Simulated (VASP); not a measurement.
# TiRe (P4/mmm) in VASP: a series of runs

The runs below take TiRe through single point, with r2SCAN.

Program: VASP 6.6.1. These are calculated values, not measurements. Logs are shortened: lines on timing, memory, paths and dates and some standing lists are left out, and cuts for length are marked.

### 1 The cell of the first run

Symmetry: P4/mmm, No. 123, tetragonal system. Conventional cell: a = 3.024 Å, b = 3.024 Å, c = 3.118 Å, α = 90.00°, β = 90.00°, γ = 90.00°. Ti (site symmetry 4/mmm) has 8 Re at 2.65 Å and 6 Ti at 3.02 to 3.12 Å within 3.5 Å. Re (site symmetry 4/mmm) has 8 Ti at 2.65 Å and 6 Re at 3.02 to 3.12 Å within 3.5 Å.

### 2 Single point, r2SCAN (strain -0.0300 x Voigt [1, 1, 0, 0, 0, 0])

File POSCAR:

```
TiRe
1.0
    3.0244600000      0.0000000000      0.0000000000
    0.0000000000      3.0244600000      0.0000000000
    0.0000000000      0.0000000000      3.1180000000
Ti Re
1 1
Direct
    0.5000000000      0.5000000000      0.5000000000
    0.0000000000      0.0000000000      0.0000000000
```

File INCAR.step1:

```
SYSTEM = TiRe
ALGO = Normal
EDIFF = 1E-4
ENCUT = 520
GGA = PE
ISMEAR = 0
LASPH = .True.
LCHARG = .False.
LREAL = .False.
LWAVE = .True.
NBANDS = 16
NELM = 80
PREC = Accurate
SIGMA = 0.15
```

File INCAR.step2:

```
SYSTEM = TiRe
ALGO = Normal
EDIFF = 1E-6
ENCUT = 520
ISIF = 2
ISMEAR = 0
ISTART = 1
LASPH = .True.
LCHARG = .False.
LMIXTAU = .True.
LREAL = .False.
LWAVE = .False.
METAGGA = R2SCAN
NBANDS = 16
NELM = 80
PREC = Accurate
SIGMA = 0.15
```

File KPOINTS:

```
k-points
0
Gamma
  16 16 16
  0 0 0
```

Potentials or basis: VASP PAW PBE potentials, release 64 (Ti_sv, Re).

Run with:

```sh
> cat potpaw_PBE.64/Ti_sv/POTCAR potpaw_PBE.64/Re/POTCAR > POTCAR
> cp INCAR.step1 INCAR
> mpirun -np 1 vasp_std > vasp.out
> cp INCAR.step2 INCAR
> mpirun -np 1 vasp_std > vasp.out
```

OUTCAR:

```text
SYSTEM = TiRe
   EDIFF = 1E-6
   ENCUT = 520
   ISIF = 2
   ISMEAR = 0
   ISTART = 1
   LASPH = .True.
   LREAL = .False.
   METAGGA = R2SCAN
   NELM = 80
   PREC = Accurate

 ion  position               nearest neighbor table
   1  0.500  0.500  0.500-   2 2.65   2 2.65   2 2.65   2 2.65   2 2.65   2 2.65   2 2.65   2 2.65

   2  0.000  0.000  0.000-   1 2.65   1 2.65   1 2.65   1 2.65   1 2.65   1 2.65   1 2.65   1 2.65

  LATTYP: Found a simple tetragonal cell.
 ALAT       =     3.0244600000
 C/A-ratio  =     1.0309278351

  Lattice vectors:

 A1 = (   3.0244600000,   0.0000000000,   0.0000000000)
 A2 = (   0.0000000000,   3.0244600000,   0.0000000000)
 A3 = (   0.0000000000,   0.0000000000,   3.1180000000)

Analysis of symmetry for initial positions (statically):
=====================================================================
 Subroutine PRICEL returns:
 Original cell was already a primitive cell.

 Routine SETGRP: Setting up the symmetry group for a
 simple tetragonal supercell.

 Subroutine GETGRP returns: Found 16 space group operations
 (whereof 16 operations were pure point group operations)
 out of a pool of 16 trial point group operations.

The static configuration has the point symmetry D_4h.

Analysis of symmetry for dynamics (positions and initial velocities):
=====================================================================
 Subroutine PRICEL returns:
 Original cell was already a primitive cell.

 Routine SETGRP: Setting up the symmetry group for a
 simple tetragonal supercell.

 Subroutine GETGRP returns: Found 16 space group operations
 (whereof 16 operations were pure point group operations)
 out of a pool of 16 trial point group operations.

The dynamic configuration has the point symmetry D_4h.

 Subroutine INISYM returns: Found 16 space group operations
 (whereof 16 operations are pure point group operations),
 and found     1 'primitive' translations

----------------------------------------------------------------------------------------

                                     Primitive cell

  volume of cell :      28.5215

  direct lattice vectors                    reciprocal lattice vectors
     3.024460000  0.000000000  0.000000000     0.330637535  0.000000000  0.000000000
     0.000000000  3.024460000  0.000000000     0.000000000  0.330637535  0.000000000
     0.000000000  0.000000000  3.118000000     0.000000000  0.000000000  0.320718409

  length of vectors
     3.024460000  3.024460000  3.118000000     0.330637535  0.330637535  0.320718409

  position of ions in fractional coordinates (direct lattice)
     0.500000000  0.500000000  0.500000000
     0.000000000  0.000000000  0.000000000

  ion indices of the primitive-cell ions
   primitive index   ion index
                 1           1
                 2           2

----------------------------------------------------------------------------------------

 KPOINTS: k-points

Automatic generation of k-mesh.
 Grid dimensions read from file:
 generate k-points for:   16   16   16

 Generating k-lattice:

  Cartesian coordinates                     Fractional coordinates (reciprocal lattice)
     0.020664846  0.000000000  0.000000000     0.062500000  0.000000000  0.000000000
     0.000000000  0.020664846  0.000000000     0.000000000  0.062500000  0.000000000
     0.000000000  0.000000000  0.020044901     0.000000000  0.000000000  0.062500000

  Length of vectors
     0.020664846  0.020664846  0.020044901

  Shift w.r.t. Gamma in fractional coordinates (k-lattice)
     0.000000000  0.000000000  0.000000000

 Subroutine IBZKPT returns following result:
 ===========================================

 Found    405 irreducible k-points:

 Following reciprocal coordinates:
            Coordinates               Weight
  0.000000  0.000000  0.000000      1.000000
  0.062500  0.000000  0.000000      4.000000
  0.125000  0.000000  0.000000      4.000000
  0.187500  0.000000  0.000000      4.000000
  0.250000  0.000000  0.000000      4.000000
  0.312500  0.000000  0.000000      4.000000
[... 16 lines left out ...]
  0.437500  0.125000  0.000000      8.000000
  0.500000  0.125000  0.000000      4.000000
 [... further k-points ...]
   k-points           NKPTS =    405   k-points in BZ     NKDIM =    405   number of bands    NBANDS=     16
   number of dos      NEDOS =    301   number of ions     NIONS =      2
   total plane-waves  NPLWV =  13824
   dimension x,y,z NGX =    24 NGY =   24 NGZ =   24
   dimension x,y,z NGXF=    48 NGYF=   48 NGZF=   48
   ions per type =               1   1
   NGX,Y,Z   is equivalent  to a cutoff of  13.19, 13.19, 12.80 a.u.
   NGXF,Y,Z  is equivalent  to a cutoff of  26.38, 26.38, 25.59 a.u.
 SYSTEM =  TiRe
   PREC   = accura    normal or accurate (medium, high low for compatibility)
   ISTART =      1    job   : 0-new  1-cont  2-samecut
   ICHARG =      0    charge: 1-file 2-atom 10-const
   ISPIN  =      1    spin polarized calculation?
   LNONCOLLINEAR =      F non collinear calculations
   LSORBIT =      F    spin-orbit coupling
   LASPH  =      T    aspherical Exc in radial PAW
   ENCUT  =  520.0 eV  38.22 Ry    6.18 a.u.   5.62  5.62  5.80*2*pi/ulx,y,z
   NELM   =     80;   NELMIN=  2; NELMDL=  0     # of ELM steps
   EDIFF  = 0.1E-05   stopping-criterion for ELM
   LREAL  =      F    real-space projection
   EDIFFG = 0.1E-04   stopping-criterion for IOM
   NSW    =      0    number of steps for IOM
   IBRION =     -1    ionic relax: 0-MD 1-quasi-New 2-CG
   NFREE  =      0    steps in history (QN), initial steepest desc. (CG)
   ISIF   =      2    stress and relaxation
   ISYM   =      2    0-nonsym 1-usesym 2-fastsym
   POTIM  = 0.5000    time-step for ionic-motion
   TEBEG  =    0.0;   TEEND  =   0.0 temperature during run
   PSTRESS=    0.0 pullay stress
   NELECT =      19.0000    total number of electrons
   NUPDOWN=      -1.0000    fix difference up-down
   EMIN   =  10.00;   EMAX   =-10.00  energy-range for DOS
   EFERMI =   0.00;   METHOD = LEGACY
   ISMEAR =     0;   SIGMA  =   0.15  broadening in eV -4-tet -1-fermi 0-gaus
   EFERMI_NEDOS =   21; number of points for ismear=-14 and -15
   IALGO  =     38    algorithm
   IMIX   =      4    mixing-type and parameters
     AMIX     =   0.40;   BMIX     =  1.00
     AMIX_MAG =   1.60;   BMIX_MAG =  1.00
  volume/ion in A,a.u.               =      14.26        96.24
  Fermi-wavevector in a.u.,A,eV,Ry     =   1.429779  2.701890 27.813935  2.044267
  Thomas-Fermi vector in A             =   2.549695
   LORBIT       =      0    0 simple, 1 ext, 2 COOP (PROOUT), +10 PAW based schemes
   METAGGA = R2SCAN    functional components
   LHFCALC =     F    Hartree Fock is set to
   AEXX    =    0.0000 exact exchange contribution
   IVDW    =     0    specifies the selected vdW correction
   LEPSILON=     F    determine dielectric tensor
   LRPA    =     F    only Hartree local field effects (RPA)
 non-spin polarized calculation
 Gauss-broadening in eV      SIGMA  =   0.15
  energy-cutoff  :      520.00
  volume of cell :       28.52
 maximum number of plane-waves:       788
 NGX is ok and might be reduce to    24
   NGX = 11   NGY = 11   NGZ = 11

 number of electron      19.0000002 magnetization

 Free energy of the ion-electron system (eV)
  ---------------------------------------------------
  ext. energy  EPLUGINS =         0.00000000
  ---------------------------------------------------
  free energy    TOTEN  =       -66.23506699 eV

  energy without entropy =      -66.22007717  energy(sigma->0) =      -66.22757208

 E-fermi :   8.7560     XC(G=0): -14.3470

 val. band max:        8.7543530870   @ k =   0.1875   0.0000   0.3750
 cond. band min:       8.7572573143   @ k =   0.0625   0.0625   0.0000
 fundamental gap:      0.0029042273
 Fermi energy:         8.7560463730

 k-point     1 :       0.0000    0.0000    0.0000
  band No.  band energies     occupation
      1     -49.4776      2.00000
      2     -24.6279      2.00000
      3     -24.5903      2.00000
      4     -24.5903      2.00000
      5       0.4867      2.00000
      6       4.0389      2.00000
[... 8 lines left out ...]
     15      14.1274      0.00000
     16      18.6030      0.00000

 k-point     2 :       0.0625    0.0000    0.0000
  band No.  band energies     occupation
      1     -49.4763      2.00000
      2     -24.6278      2.00000
      3     -24.6026      2.00000
      4     -24.5900      2.00000
      5       0.5835      2.00000
      6       4.0941      2.00000
[... 8 lines left out ...]
     15      14.0632      0.00000
     16      18.9953      0.00000

 k-point     3 :       0.1250    0.0000    0.0000
  band No.  band energies     occupation
      1     -49.4723      2.00000
      2     -24.6377      2.00000
      3     -24.6273      2.00000
      4     -24.5893      2.00000
      5       0.8669      2.00000
      6       4.2458      2.00000
[... 8 lines left out ...]
     15      13.8760      0.00000
     16      18.4445      0.00000

 k-point     4 :       0.1875    0.0000    0.0000
  band No.  band energies     occupation
      1     -49.4665      2.00000
      2     -24.6898      2.00000
      3     -24.6267      2.00000
      4     -24.5883      2.00000
      5       1.3158      2.00000
      6       4.4857      2.00000
[... 8 lines left out ...]
     15      13.5813      0.00000
     16      17.3864      0.00000
[... 324 lines left out ...]
 k-point    22 :       0.3750    0.1250    0.0000
  band No.  band energies     occupation
      1     -49.4433      2.00000
      2     -24.8523      2.00000
      3     -24.6225      2.00000
      4     -24.6202      2.00000
      5       3.3974      2.00000
      6       5.5868      2.00000
[... 8 lines left out ...]
     15      13.1260      0.00000
     16      14.9458      0.00000

 k-point    23 :       0.4375    0.1250    0.0000
  band No.  band energies     occupation
      1     -49.4396      2.00000
      2     -24.8847      2.00000
      3     -24.6209      2.00000
      4     -24.6193      2.00000
      5       3.8716      2.00000
      6       5.7293      2.00000
[... 8 lines left out ...]
     15      13.2151      0.00000
     16      14.2374      0.00000

 k-point    24 :       0.5000    0.1250    0.0000
  band No.  band energies     occupation
      1     -49.4383      2.00000
      2     -24.8961      2.00000
      3     -24.6203      2.00000
      4     -24.6189      2.00000
      5       4.0662      2.00000
      6       5.7327      2.00000
[... 8 lines left out ...]
     15      13.2913      0.00000
     16      13.9621      0.00000

 [... further k-points ...]

------------------------ aborting loop because EDIFF is reached ----------------------------------------

  FORCE on cell =-STRESS in cart. coord.  units (eV):
  Direction    XX          YY          ZZ          XY          YZ          ZX
  --------------------------------------------------------------------------------------
  -------------------------------------------------------------------------------------
  Total        2.7962386      2.7962386      1.6157718      0.0000000      0.0000000      0.0000000
  in kB      157.0771509    157.0771509     90.7650835      0.0000000      0.0000000      0.0000000
  external PRESSURE =     134.9731284 kB  Pullay stress =       0.0000000 kB

 VOLUME and BASIS-vectors are now :
 -----------------------------------------------------------------------------
  energy-cutoff  :      520.00
  volume of cell :       28.52
      direct lattice vectors                 reciprocal lattice vectors
     3.024460000  0.000000000  0.000000000     0.330637535  0.000000000  0.000000000
     0.000000000  3.024460000  0.000000000     0.000000000  0.330637535  0.000000000
     0.000000000  0.000000000  3.118000000     0.000000000  0.000000000  0.320718409

 POSITION                                       TOTAL-FORCE (eV/Angst)
 -----------------------------------------------------------------------------------
      1.51223      1.51223      1.55900         0.000000      0.000000      0.000000
      0.00000      0.00000      0.00000         0.000000      0.000000      0.000000
 -----------------------------------------------------------------------------------
    total drift:                                0.000000      0.000000     -0.000000

  FREE ENERGIE OF THE ION-ELECTRON SYSTEM (eV)
  ---------------------------------------------------
  free  energy   TOTEN  =       -66.2350669922 eV

  energy  without entropy=      -66.2200771689  energy(sigma->0) =      -66.22757208
```

Run time: 5.6 min. Hardware: 1 thread of Intel Xeon Platinum 8259CL at 2.50GHz (Skylake/Cascade Lake), shared host; peak memory 0.32 GiB.

What came out:

```yaml
Free_energy: -66.2351 eV
Pressure: 13.5 GPa
Band_gap_on_the_k_mesh: zero (an odd number of electrons rules out a gap without spin polarisation)
```

Stress tensor (GPa, compression positive):
```
15.71  0.00  0.00
 0.00 15.71  0.00
 0.00  0.00  9.08
```

Caveat: the cell differs from its parent crystal (strain -0.0300 x Voigt [1, 1, 0, 0, 0, 0]); the stress differs along the axes, from 9 to 16 GPa; the PAW data sets were made with another functional, which shifts forces and pressure a little; spin-orbit coupling is left out, which moves the levels of the heavy elements.

### 3 Single point, r2SCAN (strain -0.0200 x Voigt [1, 1, 0, 0, 0, 0])

File POSCAR:

```
TiRe
1.0
    3.0556400000      0.0000000000      0.0000000000
    0.0000000000      3.0556400000      0.0000000000
    0.0000000000      0.0000000000      3.1180000000
Ti Re
1 1
Direct
    0.5000000000      0.5000000000      0.5000000000
    0.0000000000      0.0000000000      0.0000000000
```

File INCAR.step1:

```
  ALGO = Normal
  EDIFF = 1E-4
  ENCUT = 520
  GGA = PE
  ISMEAR = 0
  LASPH = T
  LCHARG = F
  LREAL = F
  LWAVE = T
  NBANDS = 16
  NELM = 80
  PREC = Accurate
  SIGMA = 0.15
```

File INCAR.step2:

```
  ALGO = Normal
  EDIFF = 1E-7
  ENCUT = 520
  ISIF = 2
  ISMEAR = 0
  ISTART = 1
  LASPH = T
  LCHARG = F
  LMIXTAU = T
  LREAL = F
  LWAVE = F
  METAGGA = R2SCAN
  NBANDS = 16
  NELM = 80
  PREC = Accurate
  SIGMA = 0.15
```

File KPOINTS:

```
k-points
0
Gamma
  16 16 16
```

Potentials or basis: VASP PAW PBE potentials, release 64 (Ti_sv, Re).

Run with:

```sh
> cat potpaw_PBE.64/Ti_sv/POTCAR potpaw_PBE.64/Re/POTCAR > POTCAR
> cp INCAR.step1 INCAR
> mpirun -np 1 vasp_std > vasp.out
> cp INCAR.step2 INCAR
> mpirun -np 1 vasp_std > vasp.out
```

Run time: 6.7 min. Hardware: 1 thread of Intel Xeon Platinum 8259CL at 2.50GHz (Skylake/Cascade Lake), shared host; peak memory 0.32 GiB.

Results (log left out):

- Free energy: -66.2807 eV
- Pressure: 7.6 GPa
- Band gap on the k mesh: zero (an odd number of electrons rules out a gap without spin polarisation)

Stress tensor (GPa, compression positive):
```
8.93 0.00 0.00
0.00 8.93 0.00
0.00 0.00 4.81
```

Levels at points of the mesh, in eV from the Fermi level:
```tsv
k point	band 6	band 7	band 8	band 9	band 10	band 11	band 12	band 13	band 14	band 15
(0.00, 0.00, 0.00)	-4.55	-4.51	-0.08	-0.08	0.15	3.22	3.50	5.18	5.24	5.24
(0.50, 0.00, 0.00)	-2.69	-2.52	-0.46	-0.25	0.03	1.52	1.58	1.68	2.99	4.24
(0.50, 0.50, 0.00)	-4.71	-2.34	-2.34	1.84	1.84	3.07	3.53	3.71	4.28	5.88
(0.00, 0.00, 0.50)	-2.81	-2.62	-0.19	-0.19	-0.03	1.71	1.72	1.72	3.07	3.77
(0.50, 0.00, 0.50)	-4.65	-2.09	-2.06	1.66	1.67	2.70	3.41	3.45	4.21	5.84
(0.50, 0.50, 0.50)	-2.76	-2.76	-0.78	-0.68	-0.68	3.46	3.66	4.26	4.36	8.88
```

Caveat: the cell differs from its parent crystal (strain -0.0200 x Voigt [1, 1, 0, 0, 0, 0]); the cell stands under pressure; the PAW data sets were made with another functional, which shifts forces and pressure a little; spin-orbit coupling is left out, which moves the levels of the heavy elements.

### 4 Single point, r2SCAN (strain +0.0100 x Voigt [1, 1, 0, 0, 0, 0])

File POSCAR:

```
TiRe
1.0
    3.1491800000      0.0000000000      0.0000000000
    0.0000000000      3.1491800000      0.0000000000
    0.0000000000      0.0000000000      3.1180000000
Ti Re
1 1
Direct
    0.5000000000      0.5000000000      0.5000000000
    0.0000000000      0.0000000000      0.0000000000
```

File INCAR.step1:

```
PREC = Accurate ; ENCUT = 520
ISMEAR = 0 ; SIGMA = 0.15
LREAL = False ; LASPH = True
NELM = 60 ; NBANDS = 16
GGA = PE ; ALGO = Normal
EDIFF = 1E-4 ; LWAVE = True
LCHARG = False
```

File INCAR.step2:

```
PREC = Accurate ; ENCUT = 520
EDIFF = 1E-7 ; ISMEAR = 0
SIGMA = 0.15 ; LREAL = False
LASPH = True ; NELM = 60
ALGO = Normal ; ISIF = 2
LWAVE = False ; LCHARG = False
METAGGA = R2SCAN ; LMIXTAU = True
NBANDS = 16 ; ISTART = 1
```

File KPOINTS:

```
regular mesh
0
Gamma
  16 16 16
```

Potentials or basis: VASP PAW PBE potentials, release 64 (Ti_sv, Re).

Run with:

```sh
> cat potpaw_PBE.64/Ti_sv/POTCAR potpaw_PBE.64/Re/POTCAR > POTCAR
> cp INCAR.step1 INCAR
> mpirun -np 1 vasp_std > vasp.out
> cp INCAR.step2 INCAR
> mpirun -np 1 vasp_std > vasp.out
```

OUTCAR:

```text
PREC = Accurate
   ENCUT = 520
   EDIFF = 1E-7
   ISMEAR = 0
   LREAL = False
   LASPH = True
   NELM = 60
   ISIF = 2
   METAGGA = R2SCAN
   ISTART = 1

 ion  position               nearest neighbor table
   1  0.500  0.500  0.500-   2 2.72   2 2.72   2 2.72   2 2.72   2 2.72   2 2.72   2 2.72   2 2.72

   2  0.000  0.000  0.000-   1 2.72   1 2.72   1 2.72   1 2.72   1 2.72   1 2.72   1 2.72   1 2.72

  LATTYP: Found a simple tetragonal cell.
 ALAT       =     3.1491800000
 C/A-ratio  =     0.9900990099

[... 647 lines left out ...]

  FORCE on cell =-STRESS in cart. coord.  units (eV):
  Direction    XX          YY          ZZ          XY          YZ          ZX
  --------------------------------------------------------------------------------------
  -------------------------------------------------------------------------------------
  Total       -1.4856552     -1.4856552     -1.1671311      0.0000000      0.0000000     -0.0000000
  in kB      -76.9763879    -76.9763879    -60.4726723      0.0000000      0.0000000     -0.0000000
  external PRESSURE =     -71.4751493 kB  Pullay stress =       0.0000000 kB

 VOLUME and BASIS-vectors are now :
 -----------------------------------------------------------------------------
  energy-cutoff  :      520.00
  volume of cell :       30.92
      direct lattice vectors                 reciprocal lattice vectors
     3.149180000  0.000000000  0.000000000     0.317542979  0.000000000  0.000000000
     0.000000000  3.149180000  0.000000000     0.000000000  0.317542979  0.000000000
     0.000000000  0.000000000  3.118000000     0.000000000  0.000000000  0.320718409

 POSITION                                       TOTAL-FORCE (eV/Angst)
 -----------------------------------------------------------------------------------
      1.57459      1.57459      1.55900         0.000000      0.000000      0.000000
      0.00000      0.00000      0.00000         0.000000      0.000000      0.000000
 -----------------------------------------------------------------------------------
    total drift:                                0.000000      0.000000     -0.000000

  FREE ENERGIE OF THE ION-ELECTRON SYSTEM (eV)
  ---------------------------------------------------
  free  energy   TOTEN  =       -66.2835498593 eV

  energy  without entropy=      -66.2656001024  energy(sigma->0) =      -66.27457498
```

Run time: 6.7 min. Hardware: 1 thread of Intel Xeon Platinum 8259CL at 2.50GHz (Skylake/Cascade Lake), shared host; peak memory 0.33 GiB.

Results:

| Item | Value |
| --- | --- |
| Free energy | -66.2835 eV |
| Pressure | -7.1 GPa |
| Band gap on the k mesh | zero (an odd number of electrons rules out a gap without spin polarisation) |

Caveat: the cell differs from its parent crystal (strain +0.0100 x Voigt [1, 1, 0, 0, 0, 0]); the cell stands under tension; the PAW data sets were made with another functional, which shifts forces and pressure a little; spin-orbit coupling is left out, which moves the levels of the heavy elements.

[end of part 1 of 2]
